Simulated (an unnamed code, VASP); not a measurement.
## BaTiO3 in two plane-wave programs

One calculation is typed for both programs; each brings its own data sets and cutoff. How far apart do they land?

Method: plane waves, with VASP 6.6.1 beside it; single point at LDA and single point at r2SCAN, in the unnamed code.

The database entry behind the starting cell differs from later determinations by our own check (c/a about 0.6 % short), so it need not match the best structure at ambient conditions.

## Step 1: The starting structure

Symmetry: P4mm, No. 99, tetragonal system. Conventional cell: a = 3.890 Å, b = 3.890 Å, c = 3.908 Å, α = 90.00°, β = 90.00°, γ = 90.00°. Ba has 12 O at 2.71 to 2.80 Å nearest. Ti has 6 O at 1.84 to 2.07 Å nearest. O has 2 Ti at 1.95 Å and 4 Ba at 2.71 to 2.80 Å nearest. O has 2 Ti at 1.84 to 2.07 Å and 4 Ba at 2.75 Å nearest. Farther neighbours and most contacts between anions are not listed.

Coordinates:

```xyz
5
Lattice="3.8902 0.0000 0.0000 0.0000 3.8902 0.0000 0.0000 0.0000 3.9079" Properties=species:S:1:pos:R:3 pbc="T T T"
Ba    0.0000    0.0000    0.0000
Ti    1.9451    1.9451    1.9149
O     0.0000    1.9451    2.0204
O     1.9451    0.0000    2.0204
O     1.9451    1.9451    0.0742
```

## Step 2: VASP: single point, LDA

With cell and atoms fixed, the geometry can't cause a difference; cores, projectors, grids and the points listed under the comparison can.

Lines of VASP's logs that name or quote its potential files are left out.

INCAR

```
SYSTEM = BaTiO3
PREC = Accurate
ENCUT = 460
EDIFF = 1E-08
NELM = 100
ISMEAR = 0
SIGMA = 0.05
LREAL = .FALSE.
ALGO = Normal
GGA = CA
NBANDS = 26
LASPH = .TRUE.
LORBIT = 11
LWAVE = .TRUE.
LCHARG = .FALSE.
KPAR = 4
```

POSCAR

```
BaTiO3
1.0
    3.8901607871      0.0000000000      0.0000000000
    0.0000000000      3.8901607871      0.0000000000
    0.0000000000      0.0000000000      3.9078619037
Ba Ti O
1 1 3
Direct
    0.0000000000      0.0000000000      0.0000000000
    0.5000000000      0.5000000000      0.4900000000
    0.0000000000      0.5000000000      0.5170000000
    0.5000000000      0.0000000000      0.5170000000
    0.5000000000      0.5000000000      0.0190000000
```

KPOINTS

```
Automatic mesh
0
Gamma
4 4 4
0 0 0
```

PAW data sets: Ba_sv_GW, Ti_sv_GW and O_GW (LDA family, release 64).

The run is started by

```bash
> mpirun -np 4 vasp_std
```

Numbers of over 12 decimals in the logs are rounded to 6 here.

The log of the run:

```text
[banner, memory and clock lines left out]
running    4 mpi-ranks, on    1 nodes
 distrk:  each k-point on    1 cores,    4 groups
 distr:  one band on    1 cores,    1 groups

 POSCAR found type information on POSCAR BaTiO
 POSCAR found :  3 types and       5 ions
 LDA part: xc-table for (Slater(with rela. corr.)+CA(PZ))
 , standard interpolation
 POSCAR, INCAR and KPOINTS ok, starting setup
 FFT: planning ... GRIDC
 FFT: planning ... GRID_SOFT
 FFT: planning ... GRID
 WAVECAR not read
 entering main loop
       N       E                     dE             d eps       ncg     rms          rms(c)
DAV:   1     0.657129450482E+03    0.65713E+03   -0.17375E+04   968   0.156E+03
DAV:   2     0.744783225817E+02   -0.58265E+03   -0.55588E+03  1588   0.728E+02
DAV:   3    -0.556194742522E+02   -0.13010E+03   -0.12516E+03  1584   0.303E+02
DAV:   4    -0.629785873401E+02   -0.73591E+01   -0.73082E+01  1504   0.702E+01
DAV:   5    -0.633009151534E+02   -0.32233E+00   -0.32110E+00  1640   0.213E+01    0.276E+01
DAV:   6    -0.499920224025E+02    0.13309E+02   -0.79625E+01  1776   0.102E+02    0.155E+01
DAV:   7    -0.497174586586E+02    0.27456E+00   -0.88789E+00  1712   0.406E+01    0.228E+01
DAV:   8    -0.499223153918E+02   -0.20486E+00   -0.34269E-01  1728   0.648E+00    0.274E+01
DAV:   9    -0.495725802424E+02    0.34974E+00   -0.68914E-01  1704   0.109E+01    0.639E+00
DAV:  10    -0.495111459107E+02    0.61434E-01   -0.22889E-01  1712   0.553E+00    0.406E+00
DAV:  11    -0.495303525335E+02   -0.19207E-01   -0.90549E-02  1638   0.443E+00    0.666E+00
DAV:  12    -0.495090542136E+02    0.21298E-01   -0.54124E-02  1536   0.421E+00    0.237E+00
DAV:  13    -0.495079695402E+02    0.10847E-02   -0.11185E-02  1720   0.141E+00    0.131E+00
DAV:  14    -0.495080214777E+02   -0.51937E-04   -0.35897E-04  1584   0.207E-01    0.137E+00
DAV:  15    -0.495079820344E+02    0.39443E-04   -0.19643E-04  1584   0.244E-01    0.883E-01
DAV:  16    -0.495079846454E+02   -0.26110E-05   -0.10830E-04  1576   0.136E-01    0.425E-01
DAV:  17    -0.495079547359E+02    0.29910E-04   -0.51563E-05  1704   0.121E-01    0.174E-01
DAV:  18    -0.495079494919E+02    0.52440E-05   -0.22539E-05  1704   0.668E-02    0.416E-02
DAV:  19    -0.495079495070E+02   -0.15089E-07   -0.71689E-07  1488   0.116E-02    0.376E-02
DAV:  20    -0.495079493457E+02    0.16127E-06   -0.17526E-06  1576   0.138E-02    0.343E-02
DAV:  21    -0.495079493046E+02    0.41174E-07   -0.17506E-07  1414   0.484E-03    0.577E-03
DAV:  22    -0.495079493046E+02   -0.77762E-10   -0.21529E-08   992   0.156E-03
   1 F= -.49507949E+02 E0= -.49507949E+02  d E =-.126480E-12
 writing wavefunctions
```

Hardware: 4 MPI ranks of AMD EPYC 7R43 (Zen 3), shared host.

OUTCAR, selected parts (step 2):

```text
ion  position               nearest neighbor table
   1  0.000  0.000  0.000-   3 2.71   4 2.71   3 2.71   4 2.71   5 2.75   5 2.75   5 2.75   5 2.75

  LATTYP: Found a simple tetragonal cell.
 ALAT       =     3.8901607871
 C/A-ratio  =     1.0045502275

 Subroutine GETGRP returns: Found  8 space group operations
 (whereof  8 operations were pure point group operations)

The static configuration has the point symmetry C_4v.

 Found     18 irreducible k-points:

   k-points           NKPTS =     18   k-points in BZ     NKDIM =     18   number of bands    NBANDS=     26

   dimension x,y,z NGX =    28 NGY =   28 NGZ =   28
   dimension x,y,z NGXF=    56 NGYF=   56 NGZF=   56

   ENCUT  =  460.0 eV  33.81 Ry    5.81 a.u.   6.80  6.80  6.83*2*pi/ulx,y,z

   NELECT =      40.0000    total number of electrons

 k-points in reciprocal lattice and weights: Automatic mesh
   0.00000000  0.00000000  0.00000000       0.016
   0.25000000  0.00000000  0.00000000       0.062
   0.50000000  0.00000000  0.00000000       0.031
   0.25000000  0.25000000  0.00000000       0.062
   0.50000000  0.25000000  0.00000000       0.062
   0.50000000  0.50000000  0.00000000       0.016
   0.00000000  0.00000000  0.25000000       0.031
   0.25000000  0.00000000  0.25000000       0.125
   0.50000000  0.00000000  0.25000000       0.062
[...]
0.50000000  0.25000000  0.50000000       0.062
   0.50000000  0.50000000  0.50000000       0.016

 average (electrostatic) potential at core
       1 -67.8060       2 -95.8893       3 -68.5326       4 -68.5326       5 -68.6405

 E-fermi :   6.0859

 k-point     1 :       0.0000    0.0000    0.0000
  band No.  band energies     occupation
    ...
     16       4.4377      2.00000
     17       4.5269      2.00000
     18       5.6784      2.00000
     19       5.6784      2.00000
     20       5.6909      2.00000
     21       7.7511      0.00000
     22       8.0000      0.00000
     23       8.0000      0.00000
     24      10.5348      0.00000
     25      10.5735      0.00000
    ...

 k-point     2 :       0.2500    0.0000    0.0000
  band No.  band energies     occupation
    ...
     16       4.0375      2.00000
     17       4.1143      2.00000
     18       4.6244      2.00000
     19       5.2484      2.00000
     20       5.3749      2.00000
     21       8.0630      0.00000
     22       8.8671      0.00000
     23       8.8864      0.00000
     24      10.5879      0.00000
     25      11.9581      0.00000
    ...

 k-point     3 :       0.5000    0.0000    0.0000
  band No.  band energies     occupation
    ...
     16       3.7261      2.00000
     17       3.9191      2.00000
     18       4.0457      2.00000
     19       4.9405      2.00000
     20       5.0697      2.00000
     21       8.1380      0.00000
     22       9.7767      0.00000
     23       9.8192      0.00000
     24      10.5780      0.00000
     25      12.6404      0.00000
    ...

  Total        1.9252653      1.9252653      2.4303142      0.0000000     -0.0000000      0.0000000
  in kB       52.1587106     52.1587106     65.8413450      0.0000000     -0.0000000      0.0000000
  external PRESSURE =      56.7195887 kB  Pullay stress =       0.0000000 kB

  energy-cutoff  :      460.00
  volume of cell :       59.14
      direct lattice vectors                 reciprocal lattice vectors
     3.890160787  0.000000000  0.000000000     0.257058784  0.000000000  0.000000000
     0.000000000  3.890160787  0.000000000     0.000000000  0.257058784  0.000000000
     0.000000000  0.000000000  3.907861904     0.000000000  0.000000000  0.255894406

 POSITION                                       TOTAL-FORCE (eV/Angst)
 -----------------------------------------------------------------------------------
      0.00000      0.00000      0.00000         0.000000      0.000000      0.080024
      1.94508      1.94508      1.91485         0.000000     -0.000000      0.122611
      0.00000      1.94508      2.02036         0.000000      0.000000     -0.041874
      1.94508      0.00000      2.02036         0.000000      0.000000     -0.041874
      1.94508      1.94508      0.07425         0.000000     -0.000000     -0.118887
 -----------------------------------------------------------------------------------
    total drift:                                0.000000      0.000000     -0.000435

  FREE ENERGIE OF THE ION-ELECTRON SYSTEM (eV)
  ---------------------------------------------------
  free  energy   TOTEN  =       -49.5079493046 eV

  energy  without entropy=      -49.5079493046  energy(sigma->0) =      -49.50794930

 total charge
# of ion       s       p       d       f       tot
--------------------------------------------------
    1        2.490   5.752   0.375   0.101   8.717
    2        2.238   6.163   1.492   0.047   9.940
    3        1.535   3.443   0.000   0.000   4.977
    4        1.535   3.443   0.000   0.000   4.977
    5        1.538   3.444   0.000   0.000   4.981
--------------------------------------------------
tot          9.336  22.243   1.867   0.148  33.594

[... 3 further parts left out ...]
```

The run ends at a pressure of 5.67 GPa, with forces up to 0.12 eV/Å.

## Step 3: unnamed code: single point, LDA

The unnamed code runs on its default PAW (the set named soft_2) files.

The same cell, functional (in two slightly different forms), mesh and smearing now go to the unnamed code, which takes its cutoff from its data sets.

input.yaml

```yaml
crystal:
  lattice:
    - [3.8901607871, 0.0, 0.0]
    - [0.0, 3.8901607871, 0.0]
    - [0.0, 0.0, 3.9078619037]
  atoms:
    - { symbol: Ba, position: [0.0, 0.0, 0.0] }
    - { symbol: Ti, position: [0.5, 0.5, 0.49] }
    - { symbol: O, position: [0.0, 0.5, 0.517] }
    - { symbol: O, position: [0.5, 0.0, 0.517] }
    - { symbol: O, position: [0.5, 0.5, 0.019] }
hamiltonian:
  xc: lda
  pseudopotentials: { kind: paw }
kpoints:
  mp_grid: { grid: [4, 4, 4] }
scf:
  occupations: { method: gaussian, width: 0.05 }
  n_extra_bands: 5
output:
  forces: true
  stress: true
  eigenvalues: true
  write_density: true
  write_potential: true
  elf: true
  volumetric_format: npy
```

The run is started by

```bash
> dft run input.yaml --threads 2 --pin off --max-ram 4608MiB --backend cpu --events-out ev --progress --plain --runs-dir out
```

The log of the run:

```text
scf.n_extra_bands = 5 over 20 filled bands (N_el = 40.0): the run solves 25 bands
Engine: dft, aarch64-unknown-linux-gnu
Pseudopotentials: kind: paw
Pseudopotential: Ba, paw, valence charge 10, recommended cutoff 420 eV (normal), Ba.paw
Pseudopotential: Ti, paw, valence charge 12, recommended cutoff 420 eV (normal), Ti.paw
Pseudopotential: O, paw, valence charge 6, recommended cutoff 420 eV (normal), O.paw
Functional definition: SPW92
  exchange = slater_x
  correlation = pw_c
Crystal: 5 atoms, lattice volume = 59.139 Å³
Basis set: ecut = 420 eV, 1189 PW (Γ)
Bands: 25, of which v1, the nominal top of the filled ones, is band 20 counted from 1 (19 counted from 0)
Symmetry: 8 space group operations
Space group: P4mm (ITA 99), of the structure as read, at distance tolerance 3.9e-5 Å
k-points: 18 of 64 (time reversal used)
Non-local potential: Ba, projectors of the file, l = 0: 3, l = 1: 2, l = 2: 2, l = 3: 2
Non-local potential: Ti, projectors of the file, l = 0: 3, l = 1: 2, l = 2: 3, l = 3: 1
Non-local potential: O, projectors of the file, l = 0: 2, l = 1: 2, l = 2: 1
PAW form: soft (Blöchl's): semilocal exchange-correlation on the pseudo side does not see the compensation charge
PAW frozen core: Ba, regenerated for the run's functional, and the local potential with it (the file was generated under x = pbe(κ = 0.804, μ = 0.219515), c = pbe(β = 0.066725))
PAW frozen core: Ti, regenerated for the run's functional, and the local potential with it (the file was generated under x = pbe(κ = 0.804, μ = 0.219515), c = pbe(β = 0.066725))
PAW frozen core: O, regenerated for the run's functional, and the local potential with it (the file was generated under x = pbe(κ = 0.804, μ = 0.219515), c = pbe(β = 0.066725))
PAW one-centre angular grid: Ba, 194 points (default); XC on 64 Gauss nodes
PAW one-centre angular grid: Ti, 590 points (default); XC on 64 Gauss nodes
PAW one-centre angular grid: O, 110 points (default); XC on 64 Gauss nodes
Initial density: superposition of atomic densities (neutral atoms: chi_scale 0, normalization atom), corrected by the library's trained network
Initial wavefunctions: pseudopotential atomic-orbital guess
Functional: x = slater, c = lda
SCF iter   1: F=—  HF=-9904.483828 eV  |F-HF|=—  |Δ(HF+E_count)|=         —  Δρ=1.80e-2  dr2=1.79e-1  ethr=1.77e-3  ⟨swp⟩=6.2  Hψ=2233  notcnv=0
preconditioner: auto → Resta (q_TF=auto, 2.556 Å⁻¹)  ε∞=5.9  [insulator: Δε(μ)=1.671 eV  Ē_g=12.293 eV  σ=0.050 eV  W_gap=1.00  n_scr=18 (ndim 8)  ℏωp=27.3 eV  f_vac=0.000  D(μ)=0.00/eV (n_scr^D=0)  ε∞_Penn≈5.9]
SCF iter   2: F=—  HF=-9904.449851 eV  |F-HF|=—  |Δ(HF+E_count)|=   3.40e-2  Δρ=5.74e-3  dr2=2.26e-2  ethr=4.46e-4  ⟨swp⟩=2.8  Hψ=898  notcnv=0  defer=17
SCF iter   3: F=—  HF=-9904.446184 eV  |F-HF|=—  |Δ(HF+E_count)|=   3.67e-3  Δρ=1.97e-3  dr2=2.83e-3  ethr=5.65e-5  ⟨swp⟩=1.9  Hψ=472  notcnv=0  defer=18
SCF iter   4: F=—  HF=-9904.445607 eV  |F-HF|=—  |Δ(HF+E_count)|=   5.78e-4  Δρ=1.77e-4  dr2=2.95e-5  ethr=7.08e-6  ⟨swp⟩=2.1  Hψ=615  notcnv=0  defer=18
SCF iter   5: F=—  HF=-9904.445606 eV  |F-HF|=—  |Δ(HF+E_count)|=   5.91e-7  Δρ=3.97e-5  dr2=7.55e-7  ethr=7.38e-8  ⟨swp⟩=2.0  Hψ=723  notcnv=0  defer=18
SCF iter   6: F=-9904.445606 eV  HF=-9904.445606 eV  |F-HF|=4.20e-8  |Δ(HF+E_count)|=   2.60e-7  Δρ=1.22e-5  dr2=6.11e-8  ethr=2.50e-10  ⟨swp⟩=14.4  Hψ=4015  notcnv=0
SCF 1 converged in 6 iterations: F = -9904.445606 eV  dr2 = 6.11e-8
  Residual-converged pass: ⟨swp⟩=1.1  Hψ=523  notcnv=0  max |occ|·‖R‖ = 7.0e-9 eV (tolerance 1.0e-8 eV)  dr2=6.11e-8  dr2_onsite=4.41e-9  max |Δocc| = 1.5e-164
  greatest PAW one-centre occupation: 0.999 electrons in one spin orbital (limit 2), on the Ti atom at site 1 (counted from 0), in its partial waves of l = 0
SCF converged after 6 iterations
Free energy (F): -9904.445606 eV
Harris-Foulkes:  -9904.445606 eV  (|F-HF|=4.20e-8)
Internal energy: -9904.445606 eV  (E = F + TS)
E sigma→0 (E₀):  -9904.445606 eV
Fermi energy:    12.099832 eV
--- Per-component energies (eV) ---
  E_band       = -101.010231
  E_kinetic    = 975.059014
  E_local      = -2005.532733  (includes V_loc(G=0)·N_el)
  E_nonlocal   = 216.911319
  E_hartree    = 787.927756
  E_xc         = -487.834909
  E_vxc        = -546.007476  (∫ρ·V_xc dr)
  E_paw        = -6496.128990  (= ΣΔE_a)
  E_vpaw       = -317.303753  (= ΣTr[D̂ρ^β])
  E_aug_tail   = 0.007661  (compensation charges beyond the density's cutoff)
  E_ewald      = -2895.753953
  E_core_change = 0.899230  (= ΣΔE_core)
  E_smearing   = -0.000000  (= −TS)
  E_closure    = -0.000000  (closes the sum)
  Σ components = -9904.445606   (vs F -9904.445606, Δ=0.00e0)
--- Forces (eV/Å), atoms counted from 1 ---
  atom   1  Ba     0.00000000     0.00000000     0.07845665
  atom   2  Ti    -0.00000000     0.00000000     0.09546418
  atom   3  O      0.00000000     0.00000000    -0.04205847
  atom   4  O      0.00000000     0.00000000    -0.04205847
  atom   5  O     -0.00000000     0.00000000    -0.08973978
  max |Σ_I F_I| component: 6.41e-5 eV/Å
--- Stress (GPa, compression-positive) ---
        6.626032       0.000000      -0.000000
        0.000000       6.626032       0.000000
       -0.000000       0.000000       7.949627
  P = ⅓ Tr σ = 7.0672 GPa (70.672 kbar)
--- Band table (eV; the first three rows and the last of 18) ---
  k-point 0: bands = [... 16 lower, 9.8237, 10.9760, 10.9760, 10.9871, 13.0543, 13.3020, 13.3020, 15.8060, ... 1 higher]
  k-point 1: bands = [... 16 lower, 9.3465, 9.9003, 10.7160, 10.7160, 13.1321, 14.2826, 14.2826, 15.8192, ... 1 higher]
  k-point 2: bands = [... 16 lower, 9.1046, 9.1404, 10.5007, 10.5007, 13.2137, 15.1441, 15.1441, 15.8233, ... 1 higher]
  k-point 17: bands = [... 16 lower, 8.8671, 11.0608, 11.0608, 11.1453, 15.8705, 15.8706, 15.8706, 18.1779, ... 1 higher]
```

Wall time 4 s (2 threads of Arm Neoverse N1, shared host); peak memory 0.34 GiB.

The column dr2 measures how far the density is from self-consistency, as an energy; F and HF (Harris–Foulkes) agree once it is small.

The run ends at a pressure of 7.07 GPa, with forces up to 0.095 eV/Å.

## Step 4: Differences

Known differences besides the PAW data sets themselves: the two LDA forms differ slightly; the cutoff is 420 eV in the unnamed code and 460 eV in VASP; the unnamed code makes its cores anew for this functional, VASP keeps those of its LDA data sets. Total energies have different zeros and are not compared.

Compared:

| quantity | unnamed code | VASP | difference |
| --- | --- | --- | --- |
| gap on the k mesh (eV) | 1.909 | 1.900 | +0.009 |

Forces (eV/Å; atoms numbered as in POSCAR):

| atom | unnamed code x, y, z | VASP x, y, z |
| --- | --- | --- |
| Ba1 | 0.000, 0.000, 0.078 | 0.000, 0.000, 0.080 |
| Ti2 | 0.000, 0.000, 0.095 | 0.000, 0.000, 0.123 |
| O3 | 0.000, 0.000, -0.042 | 0.000, 0.000, -0.042 |
| O4 | 0.000, 0.000, -0.042 | 0.000, 0.000, -0.042 |
| O5 | 0.000, 0.000, -0.090 | 0.000, 0.000, -0.119 |

The forces differ by 10 meV/Å r.m.s., which is 20.2 % of the r.m.s. force of 0.05 eV/Å (both taken over all components).

## Step 5: Further runs

The difference is large enough to ask for its cause, so further runs change the set-up of one program at a time, as the table lists.

| run | r.m.s. force difference (meV/Å) |
| --- | --- |
| as above | 10 |
| cores kept as stored, as VASP does, whose cores stay as stored | 5.8 |
| unnamed code's larger PAW set (cutoff 910 eV) | 3.0 |
| norm-conserving potentials (cutoff 1143 eV) | 3.3 |

Wall times of the further runs, in the table's order: the unnamed code 2.7 s, the unnamed code 8.6 s and the unnamed code 10 s, on 2 threads of Arm Neoverse N1, shared host.

[end of part 1 of 2]

[Lines on the potential files, build, host, timing and source positions are cut from VASP's logs without a mark.]

[Logs are printed without paths, hosts, clocks, repeated set-up lines and the standing remarks that a program may print on its own settings, such as how far it seeks lower states.]

[Hosts, paths, dates, database ids (printed as entryN), source tags and the programs' standing remarks are cut or masked in the printed files.]
